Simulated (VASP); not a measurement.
# Relaxed cell of SrCo2P2: a test of cutoff and mesh

Aim: test the relaxed volume of SrCo2P2 against cutoff and mesh. The starting structure is a measured crystal structure from the Crystallography Open Database. The first relaxation on each setting starts from this cell expanded by 3 % in volume.

Calculated with VASP 6.6.1; Kohn-Sham DFT with plane waves and PAW; PBEsol.

## Step 1: The structure

It takes space group I4/mmm (No. 139, tetragonal). Conventional cell: a = 3.794 Å, b = 3.794 Å, c = 11.610 Å, α = 90.00°, β = 90.00°, γ = 90.00°. Nearest to Sr lie 8 P at 3.18 Å and 8 Co at 3.47 Å. Co has 4 P at 2.24 Å and 4 Co at 2.68 Å and 4 Sr at 3.47 Å nearest. P has 4 Co at 2.24 Å and 4 Sr at 3.18 Å nearest. Farther neighbours are not listed.

## Step 2: Reference relaxation

This run starts from the cell of an earlier relaxation, which isn't shown; the restart sets up the plane waves anew.

Contents of INCAR:

```
SYSTEM = SrCo2P2
PREC = Accurate
ENCUT = 450
EDIFF = 1E-06
NELM = 100
ISMEAR = 1
SIGMA = 0.15
LREAL = .FALSE.
ALGO = Normal
GGA = PS
NBANDS = 27
ISPIN = 2
MAGMOM = 0 2 -2 0 0
LASPH = .TRUE.
LMAXMIX = 4
LORBIT = 11
LWAVE = .FALSE.
LCHARG = .FALSE.
KPAR = 8
IBRION = 2
NSW = 50
ISIF = 3
EDIFFG = -0.006
```

Contents of POSCAR:

```
SrCo2P2
1.0
    0.0000000000     -3.6777805795      0.0000000000
   -3.6777805795      0.0000000000      0.0000000000
    1.8388902897     -1.8388902897     -5.8536271211
Sr Co P
1 2 2
Direct
    0.0000000000      0.0000000000      0.0000000000
    0.2500000000      0.2500000000      0.5000000000
    0.7500000000      0.7500000000      0.5000000000
    0.6483183594      0.3516816406      0.7033632813
    0.3516816406      0.6483183594      0.2966367187
```

Contents of KPOINTS:

```
Automatic mesh
0
Gamma
8 8 8
0 0 0
```

PAW data sets: Sr_sv, Co and P (PBE family, release 64).

Started as:

```bash
$ mpirun -np 8 vasp_std
```

Output:

```text
[banner, memory and clock lines left out]
running    8 mpi-ranks, on    1 nodes
 distrk:  each k-point on    1 cores,    8 groups
 distr:  one band on    1 cores,    1 groups

 POSCAR found type information on POSCAR SrCoP
 POSCAR found :  3 types and       5 ions
|                                                                             |
|           W    W    AA    RRRRR   N    N  II  N    N   GGGG   !!!           |
|           W    W   A  A   R    R  NN   N  II  NN   N  G    G  !!!           |
|           W    W  A    A  R    R  N N  N  II  N N  N  G       !!!           |
|           W WW W  AAAAAA  RRRRR   N  N N  II  N  N N  G  GGG   !            |
|           WW  WW  A    A  R   R   N   NN  II  N   NN  G    G                |
|           W    W  A    A  R    R  N    N  II  N    N   GGGG   !!!           |
|                                                                             |
|     For optimal performance we recommend to set                             |
|       NCORE = 2 up to number-of-cores-per-socket                            |
|     NCORE specifies how many cores store one orbital (NPAR=cpu/NCORE).      |
|     This setting can greatly improve the performance of VASP for DFT.       |
|     The default, NCORE=1 might be grossly inefficient on modern             |
|     multi-core architectures or massively parallel machines. Do your        |
|     Unfortunately you need to use the default for GW and RPA                |
|     calculations (for HF NCORE is supported but not extensively tested      |
|     yet).                                                                   |
|                                                                             |

|                                                                             |
|               ----> ADVICE to this user running VASP <----                  |
|                                                                             |
|     You enforced a specific xc type in the INCAR file but a different       |
|     [... a line on the potential file left out ...]
|     I HOPE YOU KNOW WHAT YOU ARE DOING!                                     |
|                                                                             |

 LDA part: xc-table for (Slater+PW92), standard interpolation
 POSCAR, INCAR and KPOINTS ok, starting setup
 FFT: planning ... GRIDC
 FFT: planning ... GRID_SOFT
 FFT: planning ... GRID
 WAVECAR not read
 entering main loop
       N       E                     dE             d eps       ncg     rms          rms(c)
DAV:   1     0.264164387226E+03    0.26416E+03   -0.15800E+04  6372   0.134E+03
DAV:   2    -0.141753727831E+02   -0.27834E+03   -0.26740E+03  6426   0.322E+02
DAV:   3    -0.365108854211E+02   -0.22336E+02   -0.21786E+02  7945   0.103E+02
DAV:   4    -0.375245780626E+02   -0.10137E+01   -0.10069E+01 10516   0.201E+01
DAV:   5    -0.375557861748E+02   -0.31208E-01   -0.31183E-01  9264   0.289E+00    0.339E+01
DAV:   6    -0.507896385546E+02   -0.13234E+02   -0.13009E+02  8185   0.146E+02    0.380E+01
DAV:   7    -0.327882533567E+02    0.18001E+02   -0.51158E+01  7968   0.113E+02    0.103E+01
DAV:   8    -0.336175832566E+02   -0.82933E+00   -0.82260E+00  8958   0.158E+01    0.826E+00
DAV:   9    -0.333361759693E+02    0.28141E+00   -0.10260E+00  8866   0.127E+01    0.301E+00
DAV:  10    -0.333454888754E+02   -0.93129E-02   -0.94710E-02  8420   0.255E+00    0.212E+00
DAV:  11    -0.333419848656E+02    0.35040E-02   -0.15567E-02 10499   0.135E+00    0.559E-01
DAV:  12    -0.333413739970E+02    0.61087E-03   -0.62606E-03  9248   0.909E-01    0.329E-01
DAV:  13    -0.333410154203E+02    0.35858E-03   -0.12752E-03  9826   0.455E-01    0.163E-01
DAV:  14    -0.333409830504E+02    0.32370E-04   -0.12351E-04 10114   0.859E-02    0.925E-02
DAV:  15    -0.333409717190E+02    0.11331E-04   -0.18734E-05 10082   0.547E-02    0.457E-02
DAV:  16    -0.333409677603E+02    0.39588E-05   -0.98888E-06  9886   0.284E-02    0.142E-02
DAV:  17    -0.333409675326E+02    0.22764E-06   -0.10209E-06  4171   0.104E-02
   1 F= -.33340968E+02 E0= -.33337948E+02  d E =-.333410E+02  mag=     0.0000
[... from here on, the cycles between the ionic steps are left out ...]
   2 F= -.33340964E+02 E0= -.33337969E+02  d E =0.381119E-05  mag=    -0.0000
   3 F= -.33340906E+02 E0= -.33337982E+02  d E =0.617465E-04  mag=    -0.0000
   4 F= -.33340957E+02 E0= -.33337996E+02  d E =0.107503E-04  mag=    -0.0000
   5 F= -.33340962E+02 E0= -.33337984E+02  d E =0.566793E-05  mag=     0.0000
   6 F= -.33340962E+02 E0= -.33337979E+02  d E =0.509308E-05  mag=    -0.0000
   7 F= -.33340973E+02 E0= -.33338001E+02  d E =-.104314E-04  mag=     0.0000
   8 F= -.33340977E+02 E0= -.33338030E+02  d E =-.148718E-04  mag=    -0.0000
   9 F= -.33340859E+02 E0= -.33337938E+02  d E =0.103372E-03  mag=     0.0000
  10 F= -.33340953E+02 E0= -.33338008E+02  d E =0.955573E-05  mag=     0.0000
  11 F= -.33340968E+02 E0= -.33338008E+02  d E =-.526382E-05  mag=    -0.0000
  12 F= -.33340974E+02 E0= -.33338012E+02  d E =-.114524E-04  mag=    -0.0000
  13 F= -.33340976E+02 E0= -.33338014E+02  d E =-.131490E-04  mag=     0.0000
  14 F= -.33340976E+02 E0= -.33338015E+02  d E =-.139949E-04  mag=    -0.0000
  15 F= -.33340984E+02 E0= -.33338021E+02  d E =-.728235E-05  mag=     0.0000
  16 F= -.33340955E+02 E0= -.33338018E+02  d E =0.209508E-04  mag=     0.0000
  17 F= -.33340979E+02 E0= -.33338045E+02  d E =-.241362E-05  mag=    -0.0000
  18 F= -.33340983E+02 E0= -.33338040E+02  d E =-.654567E-05  mag=    -0.0000
  19 F= -.33340983E+02 E0= -.33338034E+02  d E =-.681517E-05  mag=     0.0000
 curvature:  -0.03 expect dE=-0.766E-06 dE for cont linesearch -0.351E-06
 ZBRENT: interpolating
 opt :   0.3009  next Energy=   -33.340984 (dE=-0.740E-05)
 bond charge predicted
       N       E                     dE             d eps       ncg     rms          rms(c)
DAV:   1    -0.333409839910E+02   -0.78113E-06   -0.91456E-06  6566   0.338E-02    0.107E-02
DAV:   2    -0.333409893846E+02   -0.53936E-05   -0.30188E-05  8014   0.754E-02    0.231E-02
DAV:   3    -0.333409830992E+02    0.62855E-05   -0.17390E-05  7520   0.594E-02    0.228E-03
DAV:   4    -0.333409831600E+02   -0.60828E-07   -0.63687E-07  3217   0.431E-03
  20 F= -.33340983E+02 E0= -.33338032E+02  d E =-.672555E-05  mag=    -0.0000
 curvature:  -0.05 expect dE=-0.367E-06 dE for cont linesearch -0.355E-07
 trial: gam= 0.00000 g(F)=  0.222E-05 g(S)=  0.550E-05 ort =-0.648E-05 (trialstep = 0.270E+00)
 search vector abs. value=  0.772E-05
 reached required accuracy - stopping structural energy minimisation
```

Run time: 2.8 min. Hardware: 8 MPI ranks of Intel Xeon 6975P-C (Granite Rapids), shared host; peak memory 3 GiB; 20 min of CPU time.

Lines that name or quote the potential files are left out of all logs, and their timing lines are given in words.

From OUTCAR (step 2):

```text
ion  position               nearest neighbor table
   1  0.000  0.000  0.000-   4 3.13   5 3.13   4 3.13   5 3.13   4 3.13   5 3.13   5 3.13   4 3.13
                             3 3.46   2 3.46   3 3.46   2 3.46   2 3.46   3 3.46   2 3.46   3 3.46
   2  0.250  0.250  0.500-   5 2.19   4 2.19   4 2.19   5 2.19   3 2.60   3 2.60   3 2.60   3 2.60
                             1 3.46   1 3.46   1 3.46   1 3.46
   3  0.750  0.750  0.500-   5 2.19   4 2.19   4 2.19   5 2.19   2 2.60   2 2.60   2 2.60   2 2.60
                             1 3.46   1 3.46   1 3.46   1 3.46
   4  0.648  0.352  0.703-   2 2.19   3 2.19   3 2.19   2 2.19   1 3.13   1 3.13   1 3.13   1 3.13

  LATTYP: Found a body centered tetragonal cell.
 ALAT       =     3.6777805795
 C/A-ratio  =     3.1832389098

 Subroutine GETGRP returns: Found 16 space group operations
 (whereof 16 operations were pure point group operations)

The static configuration has the point symmetry D_4h.

 Found     59 irreducible k-points:

   k-points           NKPTS =     59   k-points in BZ     NKDIM =     59   number of bands    NBANDS=     27

   dimension x,y,z NGX =    28 NGY =   28 NGZ =   48
   dimension x,y,z NGXF=    56 NGYF=   56 NGZF=   96

   ENCUT  =  450.0 eV  33.07 Ry    5.75 a.u.   6.36  6.36 11.08*2*pi/ulx,y,z

   NELECT =      38.0000    total number of electrons

 k-points in reciprocal lattice and weights: Automatic mesh
   0.00000000  0.00000000  0.00000000       0.002
   0.12500000  0.00000000  0.00000000       0.016
   0.25000000  0.00000000  0.00000000       0.016
   0.37500000  0.00000000 -0.00000000       0.016
   0.50000000  0.00000000  0.00000000       0.008
   0.12500000  0.12500000  0.00000000       0.008
   0.25000000  0.12500000  0.00000000       0.031
   0.37500000  0.12500000 -0.00000000       0.031
   0.50000000  0.12500000 -0.00000000       0.031
[...]
-0.12500000  0.12500000  0.37500000       0.008
   0.00000000  0.00000000  0.50000000       0.002

 average (electrostatic) potential at core
       1 -33.1842       2 -80.9500       3 -80.9500       4 -81.0797       5 -81.0797

 E-fermi :   7.6143

 spin component 1
 k-point     1 :       0.0000    0.0000    0.0000
  band No.  band energies     occupation
    ...
     15       5.9254      1.00000
     16       6.5514      1.00000
     17       6.8821      1.00000
     18       6.8821      1.00000
     19       7.3264      1.01029
     20       8.3183     -0.00000
     21       9.9822     -0.00000
     22       9.9822     -0.00000
     23      10.3250     -0.00000
     24      11.3025      0.00000
    ...

 k-point     2 :       0.1250    0.0000    0.0000
  band No.  band energies     occupation
    ...
     15       5.9507      1.00000
     16       6.4516      1.00000
     17       6.6634      1.00000
     18       6.6667      1.00000
     19       7.5588      0.79063
     20       8.0896     -0.00004
     21       9.7475     -0.00000
     22       9.8809     -0.00000
     23      10.1359     -0.00000
     24      11.7857      0.00000
    ...

 k-point     3 :       0.2500    0.0000    0.0000
  band No.  band energies     occupation
    ...
     15       6.0504      1.00000
     16       6.1720      1.00000
     17       6.2741      1.00000
     18       6.3753      1.00000
     19       7.5757      0.70992
     20       8.0053     -0.00071
     21       9.3151     -0.00000
     22       9.5391     -0.00000
     23      10.5335     -0.00000
     24      11.7292      0.00000
    ...

 k-point     4 :       0.3750    0.0000   -0.0000
  band No.  band energies     occupation
    ...
     15       5.7931      1.00000
     16       5.8039      1.00000
     17       5.9653      1.00000
     18       6.1915      1.00000
     19       7.5612      0.77984
     20       8.3827     -0.00000
     21       8.9291     -0.00000
     22       9.1743     -0.00000
     23      10.6428      0.00000
     24      11.7290      0.00000
    ...

 k-point     5 :       0.5000    0.0000    0.0000
  band No.  band energies     occupation
    ...
     14       5.3220      1.00000
     15       5.5181      1.00000
     16       5.5256      1.00000
     17       5.9056      1.00000
     18       6.0623      1.00000
     19       8.0174     -0.00048
     20       8.3238     -0.00000
     21       8.4157     -0.00000
     22       9.3824     -0.00000
     23      10.4351     -0.00000
    ...

 k-point     6 :       0.1250    0.1250    0.0000
  band No.  band energies     occupation
    ...
     15       5.9573      1.00000
     16       6.3717      1.00000
     17       6.4904      1.00000
     18       6.5342      1.00000
     19       7.5741      0.71812
     20       8.0148     -0.00052
     21       8.9578     -0.00000
     22      10.0563     -0.00000
     23      10.6497      0.00000
     24      11.7831      0.00000
    ...

  Total       -0.0168646     -0.0168646     -0.0010506      0.0000000      0.0000000     -0.0000000
  in kB       -0.3413761     -0.3413761     -0.0212663      0.0000000      0.0000000     -0.0000000
  external PRESSURE =      -0.2346729 kB  Pullay stress =       0.0000000 kB

  energy-cutoff  :      450.00
  volume of cell :       79.15
      direct lattice vectors                 reciprocal lattice vectors
    -0.000000000 -3.676699087  0.000000000    -0.000000000 -0.271983096  0.085395090
    -3.676699087 -0.000000000 -0.000000000    -0.271983096 -0.000000000 -0.085395090
     1.838349543 -1.838349543 -5.855137571     0.000000000 -0.000000000 -0.170790180

 POSITION                                       TOTAL-FORCE (eV/Angst)
 -----------------------------------------------------------------------------------
     -0.00000     -0.00000     -0.00000         0.000000      0.000000      0.000000
     -0.00000     -1.83835     -2.92757        -0.000000     -0.000000     -0.000000
     -1.83835     -3.67670     -2.92757        -0.000000      0.000000      0.000000
      0.00000     -3.67670     -4.11863        -0.000000      0.000000     -0.004799
     -1.83835     -1.83835     -1.73651         0.000000     -0.000000      0.004799
 -----------------------------------------------------------------------------------
    total drift:                                0.000000     -0.000000     -0.000000

  FREE ENERGIE OF THE ION-ELECTRON SYSTEM (eV)
  ---------------------------------------------------
  free  energy   TOTEN  =       -33.3409831600 eV

  energy  without entropy=      -33.3321292789  energy(sigma->0) =      -33.33803187

 reached required accuracy - stopping structural energy minimisation

 total charge
# of ion       s       p       d       tot
------------------------------------------
    1        2.010   5.747   0.283   8.040
    2        0.472   0.622   7.506   8.600
    3        0.472   0.622   7.506   8.600
    4        1.029   1.478   0.000   2.507
    5        1.029   1.478   0.000   2.507
--------------------------------------------------
tot          5.012   9.946  15.296  30.254

 magnetization (x)
# of ion       s       p       d       tot
------------------------------------------
    1        0.000   0.000   0.000   0.000
    2       -0.000  -0.000  -0.000  -0.000
    3        0.000   0.000   0.000   0.000
    4        0.000   0.000   0.000   0.000
    5        0.000   0.000   0.000   0.000
--------------------------------------------------
tot          0.000   0.000   0.000   0.000

[... 1 further part left out ...]
```

Logs of long relaxations may skip ionic steps without a mark.

The moments of the start collapse, so the state is non-magnetic; other starts or orders were not tried. The PAW data sets were made with PBE, which is usual practice but a small mismatch for other functionals. The run keeps the 16 symmetry operations of its start, so it cannot find a distortion of lower symmetry.

The reference relaxation ends at 15.830 Å³ an atom.

## Step 3: Relaxation with a cutoff of 270 eV

Against step 2 the input has ENCUT = 270. This run starts from the cell of an earlier relaxation, which isn't shown; the restart sets up the plane waves anew.

Edit INCAR of step 2 so:

```diff
@@ -2,3 +2,3 @@
 PREC = Accurate
-ENCUT = 450
+ENCUT = 270
 EDIFF = 1E-06
```

Contents of POSCAR:

```
SrCo2P2
1.0
    0.0000000000     -3.6772548234      0.0000000000
   -3.6772548234      0.0000000000      0.0000000000
    1.8386274117     -1.8386274117     -5.8167643882
Sr Co P
1 2 2
Direct
    0.0000000000      0.0000000000      0.0000000000
    0.2500000000      0.2500000000      0.5000000000
    0.7500000000      0.7500000000      0.5000000000
    0.6478600003      0.3521399997      0.7042799995
    0.3521399997      0.6478600003      0.2957200005
```

KPOINTS is that of step 2.

Started as:

```bash
$ mpirun -np 8 vasp_std
```

Output:

```text
[banner, memory and clock lines left out]
running    8 mpi-ranks, on    1 nodes
[...]
[... a notice as in an earlier step ...]

 [... a notice as in an earlier step ...]

 LDA part: xc-table for (Slater+PW92), standard interpolation
 POSCAR, INCAR and KPOINTS ok, starting setup
[...]
entering main loop
       N       E                     dE             d eps       ncg     rms          rms(c)
DAV:   1     0.186521098104E+03    0.18652E+03   -0.11370E+04  6372   0.885E+02
DAV:   2    -0.229111098384E+02   -0.20943E+03   -0.20128E+03  6504   0.256E+02
DAV:   3    -0.369748459928E+02   -0.14064E+02   -0.13778E+02  8075   0.725E+01
DAV:   4    -0.375279258827E+02   -0.55308E+00   -0.55074E+00 10614   0.140E+01
[...]
DAV:  15    -0.333202471135E+02    0.58244E-05   -0.10554E-05  8653   0.390E-02    0.376E-02
DAV:  16    -0.333202435574E+02    0.35561E-05   -0.11007E-05  9910   0.299E-02    0.914E-03
DAV:  17    -0.333202434861E+02    0.71255E-07   -0.12595E-06  4380   0.871E-03
   1 F= -.33320243E+02 E0= -.33317128E+02  d E =-.333202E+02  mag=     0.0000
[... from here on, the cycles between the ionic steps are left out ...]
   2 F= -.33320163E+02 E0= -.33317291E+02  d E =0.802182E-04  mag=     0.0000
   3 F= -.33321192E+02 E0= -.33318200E+02  d E =-.948678E-03  mag=     0.0000
   5 F= -.33320914E+02 E0= -.33317984E+02  d E =-.670492E-03  mag=    -0.0000
   7 F= -.33321189E+02 E0= -.33318196E+02  d E =-.945933E-03  mag=    -0.0000
   9 F= -.33321310E+02 E0= -.33318415E+02  d E =-.120735E-03  mag=     0.0000
  11 F= -.33321362E+02 E0= -.33318812E+02  d E =-.514618E-04  mag=     0.0000
  13 F= -.33321427E+02 E0= -.33318712E+02  d E =-.117330E-03  mag=     0.0000
  15 F= -.33321425E+02 E0= -.33318699E+02  d E =-.114641E-03  mag=     0.0000
  17 F= -.33321471E+02 E0= -.33318774E+02  d E =-.442535E-04  mag=    -0.0000
  19 F= -.33321444E+02 E0= -.33318735E+02  d E =-.178765E-04  mag=    -0.0000
  21 F= -.33321471E+02 E0= -.33318752E+02  d E =-.448703E-04  mag=    -0.0000
  23 F= -.33321471E+02 E0= -.33318756E+02  d E =-.448087E-04  mag=     0.0000
  24 F= -.33321471E+02 E0= -.33318757E+02  d E =-.444128E-04  mag=    -0.0000
[...]
reached required accuracy - stopping structural energy minimisation
```

The job ended after 1.9 min (8 MPI ranks; peak memory 1.8 GiB; 12 min of CPU time).

From OUTCAR (step 3):

```text
  Total       -0.0084335     -0.0084335      0.0195892      0.0000000      0.0000000     -0.0000000
  in kB       -0.1728317     -0.1728317      0.4014520      0.0000000      0.0000000     -0.0000000
  external PRESSURE =       0.0185962 kB  Pullay stress =       0.0000000 kB

 POSITION                                       TOTAL-FORCE (eV/Angst)
 -----------------------------------------------------------------------------------
     -0.00000     -0.00000     -0.00000        -0.000000     -0.000000      0.000000
      0.00000     -1.83384     -2.90589         0.000000      0.000000      0.000000
     -1.83384     -3.66769     -2.90589        -0.000000      0.000000      0.000000
      0.00000     -3.66769     -4.09717        -0.000000      0.000000     -0.004171
     -1.83384     -1.83384     -1.71462         0.000000     -0.000000      0.004171
 -----------------------------------------------------------------------------------
    total drift:                                0.000000     -0.000000     -0.000000

  FREE ENERGIE OF THE ION-ELECTRON SYSTEM (eV)
  ---------------------------------------------------
  free  energy   TOTEN  =       -33.3214709034 eV

  energy  without entropy=      -33.3133289769  energy(sigma->0) =      -33.31875693

 magnetization (x)
# of ion       s       p       d       tot
------------------------------------------
    1        0.000   0.000   0.000   0.000
    2       -0.000   0.000   0.000   0.000
    3        0.000  -0.000  -0.000  -0.000
    4        0.000   0.000   0.000   0.000
    5        0.000   0.000   0.000   0.000
--------------------------------------------------
tot          0.000   0.000   0.000   0.000

[... 2 parts as in an earlier step ...]

[... 2 further parts left out ...]
[key lines of the parts left out:]
E-fermi :   7.7371
```

With a cutoff of 270 eV the cell ends at 15.636 Å³ an atom, -1.23 % from the reference, a by -0.2 % and c by -0.7 %.

(Part 1 of 2 ends here.)

[Lines on the potential files, build, host, timing and source positions are cut from VASP's logs without a mark.]

[Logs are printed without paths, hosts, clocks, repeated set-up lines and the standing remarks that a program may print on its own settings, such as how far it seeks lower states.]

[Hosts, paths, dates, database ids (printed as entryN), source tags and the programs' standing remarks are cut or masked in the printed files.]
